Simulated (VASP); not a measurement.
# SiC: response to an epitaxial strain

SiC, P6_3mc (no. 186), 4 atoms in the cell. LDA, relaxations at fixed in-plane lattice; PAW potentials Si, C (LDA set).

## Input

INCAR.step1:
```
SYSTEM = SiC
  PREC = Accurate
  ENCUT = 700
  EDIFF = 1E-8
  ISMEAR = 0
  SIGMA = 0.05
  LREAL = .False.
  LASPH = .True.
  NELM = 100
  ALGO = Normal
  LWAVE = .False.
  LCHARG = .False.
  GGA = CA
  IBRION = 2
  NSW = 60
  ISIF = 3
  EDIFFG = -0.002
  POTIM = 0.5
  KPAR = 4
```

INCAR.step2, as INCAR.step1 but for:
```
- EDIFFG = -0.002
+ EDIFFG = -5E-4
+ LATTICE_CONSTRAINTS = .FALSE. .FALSE. .TRUE.
```

KPOINTS:
```
Automatic mesh
0
Gamma
  11 11 6
  0 0 0
```

POSCAR.step1:
```
SiC
1.0
    3.0760000000      0.0000000000      0.0000000000
   -1.5380000000      2.6638941400      0.0000000000
    0.0000000000      0.0000000000      5.0480000000
Si C
2 2
Direct
    0.6666666700      0.3333333300      0.5000000000
    0.3333333300      0.6666666700      0.0000000000
    0.6666666700      0.3333333300      0.8850000000
    0.3333333300      0.6666666700      0.3850000000
```

POSCAR.step2:
```
SiC
1.0
    3.0572744557      0.0000000000      0.0000000000
   -1.5286372278      2.6476773430      0.0000000000
    0.0000000000      0.0000000000      5.0176352861
Si C
2 2
Direct
    0.6666666700      0.3333333300      0.5045999434
    0.3333333300      0.6666666700      0.0045999434
    0.6666666700      0.3333333300      0.8804000566
    0.3333333300      0.6666666700      0.3804000566
```

POSCAR.step4:
```
SiC
1.0
    3.0419880834      0.0000000000      0.0000000000
   -1.5209940417      2.6344389562      0.0000000000
    0.0000000000      0.0000000000      5.0176352861
Si C
2 2
Direct
    0.6666666700      0.3333333300      0.5045999434
    0.3333333300      0.6666666700      0.0045999434
    0.6666666700      0.3333333300      0.8804000566
    0.3333333300      0.6666666700      0.3804000566
```

POSCAR.step6:
```
SiC
1.0
    3.0496312695      0.0000000000      0.0000000000
   -1.5248156348      2.6410581496      0.0000000000
    0.0000000000      0.0000000000      5.0176352861
Si C
2 2
Direct
    0.6666666700      0.3333333300      0.5045999434
    0.3333333300      0.6666666700      0.0045999434
    0.6666666700      0.3333333300      0.8804000566
    0.3333333300      0.6666666700      0.3804000566
```

POSCAR.step8:
```
SiC
1.0
    3.0649176418      0.0000000000      0.0000000000
   -1.5324588209      2.6542965363      0.0000000000
    0.0000000000      0.0000000000      5.0176352861
Si C
2 2
Direct
    0.6666666700      0.3333333300      0.5045999434
    0.3333333300      0.6666666700      0.0045999434
    0.6666666700      0.3333333300      0.8804000566
    0.3333333300      0.6666666700      0.3804000566
```

POSCAR.step10:
```
SiC
1.0
    3.0725608280      0.0000000000      0.0000000000
   -1.5362804140      2.6609157297      0.0000000000
    0.0000000000      0.0000000000      5.0176352861
Si C
2 2
Direct
    0.6666666700      0.3333333300      0.5045999434
    0.3333333300      0.6666666700      0.0045999434
    0.6666666700      0.3333333300      0.8804000566
    0.3333333300      0.6666666700      0.3804000566
```

Commands (each step's output is kept before the next begins):
```
cat potpaw_LDA.64/Si/POTCAR potpaw_LDA.64/C/POTCAR > POTCAR
cp INCAR.step1 INCAR
cp POSCAR.step1 POSCAR
mpirun -np 4 vasp_std > vasp.out
# POSCAR: the relaxed cell with a and b scaled by 1
cp INCAR.step2 INCAR
cp POSCAR.step2 POSCAR
mpirun -np 4 vasp_std > vasp.out
cp CONTCAR POSCAR
mpirun -np 4 vasp_std > vasp.out
# POSCAR: the relaxed cell with a and b scaled by 0.995
cp POSCAR.step4 POSCAR
mpirun -np 4 vasp_std > vasp.out
cp CONTCAR POSCAR
mpirun -np 4 vasp_std > vasp.out
# POSCAR: the relaxed cell with a and b scaled by 0.9975
cp POSCAR.step6 POSCAR
mpirun -np 4 vasp_std > vasp.out
cp CONTCAR POSCAR
mpirun -np 4 vasp_std > vasp.out
# POSCAR: the relaxed cell with a and b scaled by 1.0025
cp POSCAR.step8 POSCAR
mpirun -np 4 vasp_std > vasp.out
cp CONTCAR POSCAR
mpirun -np 4 vasp_std > vasp.out
# POSCAR: the relaxed cell with a and b scaled by 1.005
cp POSCAR.step10 POSCAR
mpirun -np 4 vasp_std > vasp.out
cp CONTCAR POSCAR
mpirun -np 4 vasp_std > vasp.out
```

## Result

- d ln c / d ln a, c relaxed at each in-plane lattice: -0.21
- Biaxial modulus (GPa): 624

Cells held at set in-plane strains, c relaxed:

| In-plane strain (%) | c (Å) | In-plane stress (GPa, compression positive) | Energy (meV/atom) | Gap on the mesh (eV) |
|---|---|---|---|---|
| -0.5 | 5.0228 | 3.18 | 1.1 | 2.20 |
| -0.2 | 5.0202 | 1.57 | 0.3 | 2.23 |
| 0.0 | 5.0176 | -0.01 | 0.0 | 2.26 |
| 0.2 | 5.0150 | -1.55 | 0.2 | 2.29 |
| 0.5 | 5.0125 | -3.06 | 0.9 | 2.32 |

VASP 6.6.1 took 170 s on 4 cores (AMD EPYC 9R45 (Zen 5)), a shared host.
